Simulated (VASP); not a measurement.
# TaRu (P4/mmm) in VASP: single point with PBEsol

Aim: the single point of TaRu with PBEsol.

Program: VASP 6.6.1. These are calculated values, not measurements. Logs are shortened: lines on timing, memory, paths and dates and some standing lists are left out, and cuts for length are marked.

## 1. The cell of the first run

Symmetry: P4/mmm, No. 123, tetragonal system. Conventional cell: a = 3.024 Å, b = 3.024 Å, c = 3.386 Å, α = 90.00°, β = 90.00°, γ = 90.00°. Ta (site symmetry 4/mmm) has 8 Ru at 2.73 Å and 6 Ta at 3.02 to 3.39 Å within 3.6 Å. Within 3.6 Å of Ru (site symmetry 4/mmm) lie 8 Ta at 2.73 Å and 6 Ru at 3.02 to 3.39 Å.

## 2. Single point, PBEsol

Contents of INCAR:

```
PREC     = Accurate       # precision mode
ENCUT    = 520            # plane-wave cutoff, eV
EDIFF    = 1E-6           # SCF threshold, eV
ISMEAR   = 1              # smearing method
SIGMA    = 0.05           # smearing width, eV
LREAL    = False          # projectors in reciprocal space
LASPH    = True           # aspherical terms in the spheres
NELM     = 100            # most SCF steps
ALGO     = Normal         # electronic algorithm
ISIF     = 2              # what is computed and relaxed
LWAVE    = False          # write WAVECAR
LCHARG   = False          # write CHGCAR
GGA      = PS             # functional
NBANDS   = 20             # bands
```

Contents of KPOINTS:

```
Automatic mesh
0
Gamma
  14 14 13
```

Contents of POSCAR:

```
TaRu
1.0
    3.0239150557      0.0000000000      0.0000000000
    0.0000000000      3.0239150557      0.0000000000
    0.0000000000      0.0000000000      3.3857272391
Ta Ru
1 1
Direct
    0.5000000000      0.5000000000      0.5000000000
    0.0000000000      0.0000000000      0.0000000000
```

Potentials or basis: VASP PAW PBE potentials, release 64 (Ta_pv, Ru_pv).

Launch:

```bash
$ cat potpaw_PBE.64/Ta_pv/POTCAR potpaw_PBE.64/Ru_pv/POTCAR > POTCAR
$ mpirun -np 1 vasp_std > vasp.out
```

OUTCAR:

```text
PREC = Accurate
   ENCUT = 520
   EDIFF = 1E-6
   ISMEAR = 1
   LREAL = False
   LASPH = True
   NELM = 100
   ISIF = 2
   GGA = PS

 ion  position               nearest neighbor table
   1  0.500  0.500  0.500-   2 2.73   2 2.73   2 2.73   2 2.73   2 2.73   2 2.73   2 2.73   2 2.73

   2  0.000  0.000  0.000-   1 2.73   1 2.73   1 2.73   1 2.73   1 2.73   1 2.73   1 2.73   1 2.73

  LATTYP: Found a simple tetragonal cell.
 ALAT       =     3.0239150557
 C/A-ratio  =     1.1196502470

  Lattice vectors:

 A1 = (   3.0239150557,   0.0000000000,   0.0000000000)
 A2 = (   0.0000000000,   3.0239150557,   0.0000000000)
 A3 = (   0.0000000000,   0.0000000000,   3.3857272391)

Analysis of symmetry for initial positions (statically):
=====================================================================
 Subroutine PRICEL returns:
 Original cell was already a primitive cell.

 Routine SETGRP: Setting up the symmetry group for a
 simple tetragonal supercell.

 Subroutine GETGRP returns: Found 16 space group operations
 (whereof 16 operations were pure point group operations)
 out of a pool of 16 trial point group operations.

The static configuration has the point symmetry D_4h.

Analysis of symmetry for dynamics (positions and initial velocities):
=====================================================================
 Subroutine PRICEL returns:
 Original cell was already a primitive cell.

 Routine SETGRP: Setting up the symmetry group for a
 simple tetragonal supercell.

 Subroutine GETGRP returns: Found 16 space group operations
 (whereof 16 operations were pure point group operations)
 out of a pool of 16 trial point group operations.

The dynamic configuration has the point symmetry D_4h.

 Subroutine INISYM returns: Found 16 space group operations
 (whereof 16 operations are pure point group operations),
 and found     1 'primitive' translations

----------------------------------------------------------------------------------------

                                     Primitive cell

  volume of cell :      30.9593

  direct lattice vectors                    reciprocal lattice vectors
[... 78 lines left out ...]
   PREC   = accura    normal or accurate (medium, high low for compatibility)
   ISTART =      0    job   : 0-new  1-cont  2-samecut
   ICHARG =      2    charge: 1-file 2-atom 10-const
   ISPIN  =      1    spin polarized calculation?
   LNONCOLLINEAR =      F non collinear calculations
   LSORBIT =      F    spin-orbit coupling
   LASPH  =      T    aspherical Exc in radial PAW
   ENCUT  =  520.0 eV  38.22 Ry    6.18 a.u.   5.62  5.62  6.30*2*pi/ulx,y,z
   NELM   =    100;   NELMIN=  2; NELMDL= -5     # of ELM steps
   EDIFF  = 0.1E-05   stopping-criterion for ELM
   LREAL  =      F    real-space projection
   EDIFFG = 0.1E-04   stopping-criterion for IOM
   NSW    =      0    number of steps for IOM
   IBRION =     -1    ionic relax: 0-MD 1-quasi-New 2-CG
   NFREE  =      0    steps in history (QN), initial steepest desc. (CG)
   ISIF   =      2    stress and relaxation
   ISYM   =      2    0-nonsym 1-usesym 2-fastsym
   POTIM  = 0.5000    time-step for ionic-motion
   TEBEG  =    0.0;   TEEND  =   0.0 temperature during run
   PSTRESS=    0.0 pullay stress
   NELECT =      25.0000    total number of electrons
   NUPDOWN=      -1.0000    fix difference up-down
   EMIN   =  10.00;   EMAX   =-10.00  energy-range for DOS
   EFERMI =   0.00;   METHOD = LEGACY
   ISMEAR =     1;   SIGMA  =   0.05  broadening in eV -4-tet -1-fermi 0-gaus
   EFERMI_NEDOS =   21; number of points for ismear=-14 and -15
   IALGO  =     38    algorithm
   IMIX   =      4    mixing-type and parameters
     AMIX     =   0.40;   BMIX     =  1.00
     AMIX_MAG =   1.60;   BMIX_MAG =  1.00
  volume/ion in A,a.u.               =      15.48       104.46
  Fermi-wavevector in a.u.,A,eV,Ry     =   1.524490  2.880868 31.620870  2.324068
  Thomas-Fermi vector in A             =   2.632789
   LORBIT       =      0    0 simple, 1 ext, 2 COOP (PROOUT), +10 PAW based schemes
   GGA     = PS    functional components
   LHFCALC =     F    Hartree Fock is set to
   AEXX    =    0.0000 exact exchange contribution
   IVDW    =     0    specifies the selected vdW correction
   LEPSILON=     F    determine dielectric tensor
   LRPA    =     F    only Hartree local field effects (RPA)
 non-spin polarized calculation
 Methfessel and Paxton  Order N= 1 SIGMA  =   0.05
  energy-cutoff  :      520.00
  volume of cell :       30.96
 maximum number of plane-waves:       849
 NGX is ok and might be reduce to    24
   NGX = 11   NGY = 11   NGZ = 13

 number of electron      25.0000002 magnetization

 Free energy of the ion-electron system (eV)
  ---------------------------------------------------
  ext. energy  EPLUGINS =         0.00000000
  ---------------------------------------------------
  free energy    TOTEN  =       -23.29773236 eV

  energy without entropy =      -23.29754124  energy(sigma->0) =      -23.29766865

 E-fermi :   9.4374     XC(G=0): -13.5155

 val. band max:        9.4355156981   @ k =   0.5000   0.3571   0.3846
 cond. band min:       9.4384294764   @ k =   0.4286   0.3571   0.3846
 fundamental gap:      0.0029137783
 Fermi energy:         9.4374298927

 k-point     1 :       0.0000    0.0000    0.0000
  band No.  band energies     occupation
      1     -33.4938      2.00000
      2     -33.4264      2.00000
      3     -33.4264      2.00000
      4     -25.3095      2.00000
      5     -25.1564      2.00000
      6     -25.1564      2.00000
[... 541 lines left out ...]
     19      19.9250      0.00000
     20      21.3158      0.00000

 [... further k-points ...]

------------------------ aborting loop because EDIFF is reached ----------------------------------------

  FORCE on cell =-STRESS in cart. coord.  units (eV):
  Direction    XX          YY          ZZ          XY          YZ          ZX
  --------------------------------------------------------------------------------------
  -------------------------------------------------------------------------------------
  Total        0.0282589      0.0282589      0.0352562      0.0000000      0.0000000      0.0000000
  in kB        1.4624265      1.4624265      1.8245483      0.0000000      0.0000000      0.0000000
  external PRESSURE =       1.5831338 kB  Pullay stress =       0.0000000 kB

 VOLUME and BASIS-vectors are now :
 -----------------------------------------------------------------------------
  energy-cutoff  :      520.00
  volume of cell :       30.96
      direct lattice vectors                 reciprocal lattice vectors
     3.023915056  0.000000000  0.000000000     0.330697120  0.000000000  0.000000000
     0.000000000  3.023915056  0.000000000     0.000000000  0.330697120  0.000000000
     0.000000000  0.000000000  3.385727239     0.000000000  0.000000000  0.295357520

 POSITION                                       TOTAL-FORCE (eV/Angst)
 -----------------------------------------------------------------------------------
      1.51196      1.51196      1.69286         0.000000      0.000000      0.000000
      0.00000      0.00000      0.00000         0.000000      0.000000      0.000000
 -----------------------------------------------------------------------------------
    total drift:                                0.000000      0.000000     -0.000000

  FREE ENERGIE OF THE ION-ELECTRON SYSTEM (eV)
  ---------------------------------------------------
  free  energy   TOTEN  =       -23.2977323562 eV

  energy  without entropy=      -23.2975412395  energy(sigma->0) =      -23.29766865
```

OSZICAR:

```text
N       E                     dE             d eps       ncg     rms          rms(c)
DAV:   1     0.228784114410E+03    0.22878E+03   -0.14118E+04 10080   0.129E+03
DAV:   2    -0.188371946078E+02   -0.24762E+03   -0.24214E+03 10912   0.399E+02
DAV:   3    -0.245420361359E+02   -0.57048E+01   -0.56408E+01 11872   0.622E+01
DAV:   4    -0.245834397385E+02   -0.41404E-01   -0.41277E-01 11884   0.537E+00
DAV:   5    -0.245840746563E+02   -0.63492E-03   -0.63452E-03 12240   0.583E-01    0.195E+01
DAV:   6    -0.235802496373E+02    0.10038E+01   -0.21156E+00 11716   0.124E+01    0.783E+00
DAV:   7    -0.235033051767E+02    0.76944E-01   -0.22593E+00 11232   0.805E+00    0.463E+00
DAV:   8    -0.233019281078E+02    0.20138E+00   -0.11165E+00 11460   0.621E+00    0.738E-01
DAV:   9    -0.232979256978E+02    0.40024E-02   -0.14999E-02 11688   0.983E-01    0.213E-01
DAV:  10    -0.232977359721E+02    0.18973E-03   -0.36807E-04 12852   0.165E-01    0.545E-02
DAV:  11    -0.232977323936E+02    0.35785E-05   -0.20631E-05 11628   0.321E-02    0.192E-02
DAV:  12    -0.232977323562E+02    0.37389E-07   -0.34037E-06 10524   0.119E-02
   1 F= -.23297732E+02 E0= -.23297669E+02  d E =-.191117E-03
```

stdout:

```text
POSCAR found type information on POSCAR TaRu
 POSCAR found :  2 types and       2 ions
 scaLAPACK will be used
 -----------------------------------------------------------------------------
|                                                                             |
|                                                                             |
|     You enforced a specific xc type in the INCAR file but a different       |
|     I HOPE YOU KNOW WHAT YOU ARE DOING!                                     |
|                                                                             |
 -----------------------------------------------------------------------------

 LDA part: xc-table for (Slater+PW92), standard interpolation
 POSCAR, INCAR and KPOINTS ok, starting setup
 FFT: planning ... GRIDC
 FFT: planning ... GRID_SOFT
 FFT: planning ... GRID
 WAVECAR not read
 entering main loop
```

It took 58 s on 1 thread of AMD EPYC 9R45 (Zen 5), shared host; peak memory 0.24 GiB.

Results:

| Item | Value |
| --- | --- |
| Free energy | -23.2977 eV |
| Pressure | 0.2 GPa |
| Band gap on the k mesh | zero (an odd number of electrons rules out a gap without spin polarisation) |

Caveat: the PAW data sets were made with another functional, which shifts forces and pressure a little; spin-orbit coupling is left out, which moves the levels of the heavy elements.
